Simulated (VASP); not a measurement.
# TiRh (Cm) in VASP: a series of runs

TiRh is run at these levels: r2SCAN; tasks: electric field gradients.

All numbers are computed with VASP 6.6.1; they aren't measurements. Logs are shortened: lines on timing, memory, paths and dates and some standing lists are left out, and cuts for length are marked.

**1. The cell of the first run**

It takes space group Cm (No. 8, monoclinic). Conventional cell: a = 4.226 Å, b = 4.226 Å, c = 3.350 Å, α = 90.00°, β = 90.00°, γ = 90.00°. Ti (site symmetry m) has 7 Rh at 2.21 to 2.92 Å and 4 Ti at 2.99 Å within 3.0 Å. Within 3.0 Å of Rh (site symmetry m) lie 7 Ti at 2.21 to 2.92 Å and 4 Rh at 2.99 Å.

**2. Electric field gradients, r2SCAN (shortest bond scaled by 0.82)**

POSCAR

```
TiRh
1.0
    2.9880000000      0.0000000000      0.0000000000
    0.0000000000      2.9880000000      0.0000000000
    0.0000000000      0.0000000000      3.3500000000
Ti Rh
1 1
Direct
    0.4550000000      0.4550000000      0.4550000000
    0.0450000000      0.0450000000      0.0450000000
```

INCAR.step1

```
PREC = Accurate ; ENCUT = 520
ISMEAR = -1 ; SIGMA = 0.05
LREAL = F ; LASPH = T
NELM = 80 ; NBANDS = 20
GGA = PE ; ALGO = Normal
EDIFF = 1E-4 ; LWAVE = T
LCHARG = F
```

INCAR.step2

```
PREC = Accurate ; ENCUT = 520
EDIFF = 1E-8 ; ISMEAR = -1
SIGMA = 0.05 ; LREAL = F
LASPH = T ; NELM = 80
ALGO = Normal ; ISIF = 2
LWAVE = F ; LCHARG = F
METAGGA = R2SCAN ; LMIXTAU = T
LEFG = T ; NBANDS = 20
ISTART = 1
```

KPOINTS

```
regular mesh
0
Gamma
  10 10 9
```

Potentials or basis: VASP PAW PBE potentials, release 64 (Ti_sv, Rh_pv).

Run with:

```bash
$ cat potpaw_PBE.64/Ti_sv/POTCAR potpaw_PBE.64/Rh_pv/POTCAR > POTCAR
$ cp INCAR.step1 INCAR
$ mpirun -np 1 vasp_std > vasp.out
$ cp INCAR.step2 INCAR
$ mpirun -np 1 vasp_std > vasp.out
```

OUTCAR:

```text
PREC = Accurate
   ENCUT = 520
   EDIFF = 1E-8
   ISMEAR = -1
   LREAL = F
   LASPH = T
   NELM = 80
   ISIF = 2
   METAGGA = R2SCAN
   ISTART = 1

 ion  position               nearest neighbor table
   1  0.455  0.455  0.455-   2 2.21   2 2.55   2 2.55   2 2.63   2 2.85   2 2.92   2 2.92
   2  0.045  0.045  0.045-   1 2.21   1 2.55   1 2.55   1 2.63   1 2.85   1 2.92   1 2.92

  LATTYP: Found a simple tetragonal cell.
 ALAT       =     2.9880000000
 C/A-ratio  =     1.1211512718

  Lattice vectors:

 A1 = (   2.9880000000,   0.0000000000,   0.0000000000)
 A2 = (   0.0000000000,   2.9880000000,   0.0000000000)
 A3 = (   0.0000000000,   0.0000000000,   3.3500000000)

Analysis of symmetry for initial positions (statically):
=====================================================================
 Subroutine PRICEL returns:
 Original cell was already a primitive cell.

 Routine SETGRP: Setting up the symmetry group for a
 simple tetragonal supercell.

 Subroutine GETGRP returns: Found  2 space group operations
 (whereof  2 operations were pure point group operations)
 out of a pool of 16 trial point group operations.

The static configuration has the point symmetry C_1h.

Analysis of symmetry for dynamics (positions and initial velocities):
=====================================================================
 Subroutine PRICEL returns:
 Original cell was already a primitive cell.

 Routine SETGRP: Setting up the symmetry group for a
 simple tetragonal supercell.

 Subroutine GETGRP returns: Found  2 space group operations
 (whereof  2 operations were pure point group operations)
 out of a pool of 16 trial point group operations.

The dynamic configuration has the point symmetry C_1h.

 Subroutine INISYM returns: Found  2 space group operations
 (whereof  2 operations are pure point group operations),
 and found     1 'primitive' translations

----------------------------------------------------------------------------------------

                                     Primitive cell

  volume of cell :      29.9093

  direct lattice vectors                    reciprocal lattice vectors
     2.988000000  0.000000000  0.000000000     0.334672021  0.000000000  0.000000000
     0.000000000  2.988000000  0.000000000     0.000000000  0.334672021  0.000000000
     0.000000000  0.000000000  3.350000000     0.000000000  0.000000000  0.298507463

  length of vectors
     2.988000000  2.988000000  3.350000000     0.334672021  0.334672021  0.298507463

  position of ions in fractional coordinates (direct lattice)
     0.455000000  0.455000000  0.455000000
     0.045000000  0.045000000  0.045000000

  ion indices of the primitive-cell ions
   primitive index   ion index
                 1           1
                 2           2

----------------------------------------------------------------------------------------

 KPOINTS: regular mesh

Automatic generation of k-mesh.
 Grid dimensions read from file:
 generate k-points for:   10   10    9

 Generating k-lattice:

  Cartesian coordinates                     Fractional coordinates (reciprocal lattice)
     0.033467202  0.000000000  0.000000000     0.100000000  0.000000000  0.000000000
     0.000000000  0.033467202  0.000000000     0.000000000  0.100000000  0.000000000
     0.000000000  0.000000000  0.033167496     0.000000000  0.000000000  0.111111111

  Length of vectors
     0.033467202  0.033467202  0.033167496

  Shift w.r.t. Gamma in fractional coordinates (k-lattice)
     0.000000000  0.000000000  0.000000000

 Subroutine IBZKPT returns following result:
 ===========================================

 Found    251 irreducible k-points:

 Following reciprocal coordinates:
            Coordinates               Weight
  0.000000  0.000000  0.000000      1.000000
  0.100000  0.000000  0.000000      4.000000
  0.200000  0.000000  0.000000      4.000000
  0.300000  0.000000  0.000000      4.000000
  0.400000  0.000000  0.000000      4.000000
  0.500000  0.000000  0.000000      2.000000
[... 16 lines left out ...]
  0.300000  0.300000  0.000000      2.000000
 -0.300000  0.300000  0.000000      2.000000
 [... further k-points ...]
   k-points           NKPTS =    251   k-points in BZ     NKDIM =    251   number of bands    NBANDS=     20
   number of dos      NEDOS =    301   number of ions     NIONS =      2
   total plane-waves  NPLWV =  16128
   dimension x,y,z NGX =    24 NGY =   24 NGZ =   28
   dimension x,y,z NGXF=    48 NGYF=   48 NGZF=   56
   ions per type =               1   1
   NGX,Y,Z   is equivalent  to a cutoff of  13.35, 13.35, 13.90 a.u.
   NGXF,Y,Z  is equivalent  to a cutoff of  26.71, 26.71, 27.79 a.u.
 SYSTEM =  unknown system
   PREC   = accura    normal or accurate (medium, high low for compatibility)
   ISTART =      1    job   : 0-new  1-cont  2-samecut
   ICHARG =      0    charge: 1-file 2-atom 10-const
   ISPIN  =      1    spin polarized calculation?
   LNONCOLLINEAR =      F non collinear calculations
   LSORBIT =      F    spin-orbit coupling
   LASPH  =      T    aspherical Exc in radial PAW
   ENCUT  =  520.0 eV  38.22 Ry    6.18 a.u.   5.56  5.56  6.23*2*pi/ulx,y,z
   NELM   =     80;   NELMIN=  2; NELMDL=  0     # of ELM steps
   EDIFF  = 0.1E-07   stopping-criterion for ELM
   LREAL  =      F    real-space projection
   EDIFFG = 0.1E-06   stopping-criterion for IOM
   NSW    =      0    number of steps for IOM
   IBRION =     -1    ionic relax: 0-MD 1-quasi-New 2-CG
   NFREE  =      0    steps in history (QN), initial steepest desc. (CG)
   ISIF   =      2    stress and relaxation
   ISYM   =      2    0-nonsym 1-usesym 2-fastsym
   POTIM  = 0.5000    time-step for ionic-motion
   TEBEG  =    0.0;   TEEND  =   0.0 temperature during run
   PSTRESS=    0.0 pullay stress
   NELECT =      27.0000    total number of electrons
   NUPDOWN=      -1.0000    fix difference up-down
   EMIN   =  10.00;   EMAX   =-10.00  energy-range for DOS
   EFERMI =   0.00;   METHOD = LEGACY
   ISMEAR =    -1;   SIGMA  =   0.05  broadening in eV -4-tet -1-fermi 0-gaus
   EFERMI_NEDOS =   21; number of points for ismear=-14 and -15
   IALGO  =     38    algorithm
   IMIX   =      4    mixing-type and parameters
     AMIX     =   0.40;   BMIX     =  1.00
     AMIX_MAG =   1.60;   BMIX_MAG =  1.00
  volume/ion in A,a.u.               =      14.95       100.92
  Fermi-wavevector in a.u.,A,eV,Ry     =   1.582198  2.989920 34.060139  2.503350
  Thomas-Fermi vector in A             =   2.682157
   LORBIT       =      0    0 simple, 1 ext, 2 COOP (PROOUT), +10 PAW based schemes
   METAGGA = R2SCAN    functional components
   LHFCALC =     F    Hartree Fock is set to
   AEXX    =    0.0000 exact exchange contribution
   IVDW    =     0    specifies the selected vdW correction
   LEPSILON=     F    determine dielectric tensor
   LRPA    =     F    only Hartree local field effects (RPA)
 non-spin polarized calculation
  energy-cutoff  :      520.00
  volume of cell :       29.91
 maximum number of plane-waves:       824
 NGX is ok and might be reduce to    24
   NGX = 11   NGY = 11   NGZ = 13

 number of electron      26.9999995 magnetization

 Free energy of the ion-electron system (eV)
  ---------------------------------------------------
  ext. energy  EPLUGINS =         0.00000000
  ---------------------------------------------------
  free energy    TOTEN  =       -38.12240149 eV

  energy without entropy =      -38.10192485  energy(sigma->0) =      -38.11216317

 E-fermi :  10.7858     XC(G=0): -13.8364

 val. band max:       10.7847682228   @ k =   0.1000   0.0000   0.3333
 cond. band min:      10.7882514482   @ k =   0.0000   0.0000   0.2222
 fundamental gap:      0.0034832254
 Fermi energy:        10.7857516014

 k-point     1 :       0.0000    0.0000    0.0000
  band No.  band energies     occupation
      1     -48.9853      2.00000
      2     -37.7665      2.00000
      3     -37.5713      2.00000
      4     -37.5402      2.00000
      5     -24.1330      2.00000
      6     -24.0659      2.00000
[... 12 lines left out ...]
     19      18.6301      0.00000
     20      21.9423      0.00000

 k-point     2 :       0.1000    0.0000    0.0000
  band No.  band energies     occupation
      1     -48.9827      2.00000
      2     -37.7693      2.00000
      3     -37.5782      2.00000
      4     -37.5415      2.00000
      5     -24.1327      2.00000
      6     -24.0866      2.00000
[... 12 lines left out ...]
     19      19.0932      0.00000
     20      20.8688      0.00000

 k-point     3 :       0.2000    0.0000    0.0000
  band No.  band energies     occupation
      1     -48.9758      2.00000
      2     -37.7786      2.00000
      3     -37.5981      2.00000
      4     -37.5410      2.00000
      5     -24.1655      2.00000
      6     -24.1236      2.00000
[... 12 lines left out ...]
     19      18.7650      0.00000
     20      20.2323      0.00000

 k-point     4 :       0.3000    0.0000    0.0000
  band No.  band energies     occupation
      1     -48.9673      2.00000
      2     -37.7947      2.00000
      3     -37.6205      2.00000
      4     -37.5378      2.00000
      5     -24.2551      2.00000
      6     -24.1218      2.00000
[... 12 lines left out ...]
     19      16.7781      0.00000
     20      21.6341      0.00000

 k-point     5 :       0.4000    0.0000    0.0000
  band No.  band energies     occupation
      1     -48.9605      2.00000
      2     -37.8116      2.00000
      3     -37.6349      2.00000
      4     -37.5346      2.00000
      5     -24.3285      2.00000
      6     -24.1190      2.00000
[... 12 lines left out ...]
     19      15.4550      0.00000
     20      22.8019      0.00000
[... 353 lines left out ...]
      6     -24.1420      2.00000
[... 12 lines left out ...]
     19      15.5725      0.00000
     20      22.1007      0.00000

 k-point    22 :       0.5000    0.2000    0.0000
  band No.  band energies     occupation
      1     -48.9462      2.00000
      2     -37.8272      2.00000
      3     -37.6607      2.00000
      4     -37.5521      2.00000
      5     -24.3368      2.00000
      6     -24.1407      2.00000
[... 12 lines left out ...]
     19      14.9421      0.00000
     20      23.2663      0.00000

 k-point    23 :       0.3000    0.3000    0.0000
  band No.  band energies     occupation
      1     -48.9469      2.00000
      2     -37.8141      2.00000
      3     -37.6651      2.00000
      4     -37.5584      2.00000
      5     -24.2309      2.00000
      6     -24.2249      2.00000
[... 12 lines left out ...]
     19      17.0918      0.00000
     20      20.5383      0.00000

 k-point    24 :      -0.3000    0.3000    0.0000
  band No.  band energies     occupation
      1     -48.9466      2.00000
      2     -37.8199      2.00000
      3     -37.6595      2.00000
      4     -37.5596      2.00000
      5     -24.2415      2.00000
      6     -24.2115      2.00000
[... 12 lines left out ...]
     19      17.0017      0.00000
     20      19.8650      0.00000

 [... further k-points ...]

------------------------ aborting loop because EDIFF is reached ----------------------------------------

  FORCE on cell =-STRESS in cart. coord.  units (eV):
  Direction    XX          YY          ZZ          XY          YZ          ZX
  --------------------------------------------------------------------------------------
  -------------------------------------------------------------------------------------
  Total        2.3159791      2.3159791      2.8297207      0.7481179      1.1794966      1.1794972
  in kB      124.0621276    124.0621276    151.5821864     40.0751031     63.1831492     63.1831825
  external PRESSURE =     133.2354806 kB  Pullay stress =       0.0000000 kB

 VOLUME and BASIS-vectors are now :
 -----------------------------------------------------------------------------
  energy-cutoff  :      520.00
  volume of cell :       29.91
      direct lattice vectors                 reciprocal lattice vectors
     2.988000000  0.000000000  0.000000000     0.334672021  0.000000000  0.000000000
     0.000000000  2.988000000  0.000000000     0.000000000  0.334672021  0.000000000
     0.000000000  0.000000000  3.350000000     0.000000000  0.000000000  0.298507463

 POSITION                                       TOTAL-FORCE (eV/Angst)
 -----------------------------------------------------------------------------------
      1.35954      1.35954      1.52425         1.447260      1.447260      2.004239
      0.13446      0.13446      0.15075        -1.447260     -1.447260     -2.004239
 -----------------------------------------------------------------------------------
    total drift:                               -0.000454     -0.000454     -0.000047

  FREE ENERGIE OF THE ION-ELECTRON SYSTEM (eV)
  ---------------------------------------------------
  free  energy   TOTEN  =       -38.1224014934 eV

  energy  without entropy=      -38.1019248542  energy(sigma->0) =      -38.11216317

 Electric field gradients (V/A^2)
---------------------------------------------------------------------
 ion       V_xx      V_yy      V_zz      V_xy      V_xz      V_yz
---------------------------------------------------------------------
   1       2.453     2.453    -4.907    -1.701     3.744     3.744
   2      -7.150    -7.150    14.299    22.846    40.476    40.476
---------------------------------------------------------------------

 Electric field gradients after diagonalization (V/A^2)
 (convention: |V_zz| > |V_xx| > |V_yy|)
----------------------------------------------------------------------
 ion       V_xx      V_yy      V_zz     asymmetry (V_yy - V_xx)/ V_zz
----------------------------------------------------------------------
   1       4.154     3.926    -8.080       0.028
   2     -42.248   -29.996    72.244       0.170
----------------------------------------------------------------------

           NMR quadrupolar parameters

 Cq : quadrupolar parameter    Cq=e*Q*V_zz/h
 eta: asymmetry parameters     (V_yy - V_xx)/ V_zz
 Q  : nuclear electric quadrupole moment in mb (millibarn)
----------------------------------------------------------------------
 ion       Cq(MHz)       eta       Q (mb)
----------------------------------------------------------------------
   1      -0.020       0.028       1.000
   2       0.175       0.170       1.000
----------------------------------------------------------------------
```

Run time: 12 min. Hardware: 1 thread of Intel Xeon 8259CL, shared host; peak memory 0.27 GiB.

What came out:

```yaml
Free_energy: -38.1224 eV
Pressure: 13.3 GPa
Largest_force: 2.865 eV/Å
Band_gap_on_the_k_mesh: zero (an odd number of electrons rules out a gap without spin polarisation)
Largest_electric_field_gradient_by_atom: Ti -8.1; Rh +72.2 V/Å²
```

Forces in eV/Å, atoms in the order of the input:
```
Ti   1.447  1.447  2.004
Rh  -1.447 -1.447 -2.004
```

Stress tensor (GPa, compression positive):
```
12.41  4.01  6.32
 4.01 12.41  6.32
 6.32  6.32 15.16
```

Levels at points of the mesh, in eV from the Fermi level:
| k point | band 11 | band 12 | band 13 | band 14 | band 15 | band 16 |
| --- | --- | --- | --- | --- | --- | --- |
| (0.00, 0.00, 0.00) | -3.22 | -2.59 | -2.02 | 0.30 | 0.81 | 2.19 |
| (0.50, 0.00, 0.00) | -3.51 | -3.14 | -2.67 | 0.08 | 0.71 | 0.93 |
| (0.50, 0.50, 0.00) | -4.31 | -0.75 | -0.11 | 1.14 | 1.36 | 2.47 |

Electric field gradients, principal values (V/Å²):
```
atom    least   middle  greatest (by size)
1 Ti    3.926    4.154              -8.080
2 Rh  -29.996  -42.248              72.244
```

Caveat: the cell differs from its parent crystal (shortest bond scaled by 0.82); the cell stands under pressure; without QUAD_EFG the Cq values of the log hold for a quadrupole moment of 1 mb, not for the nuclei; the PAW data sets were made with another functional, which shifts forces and pressure a little.

[end of part 1 of 2]
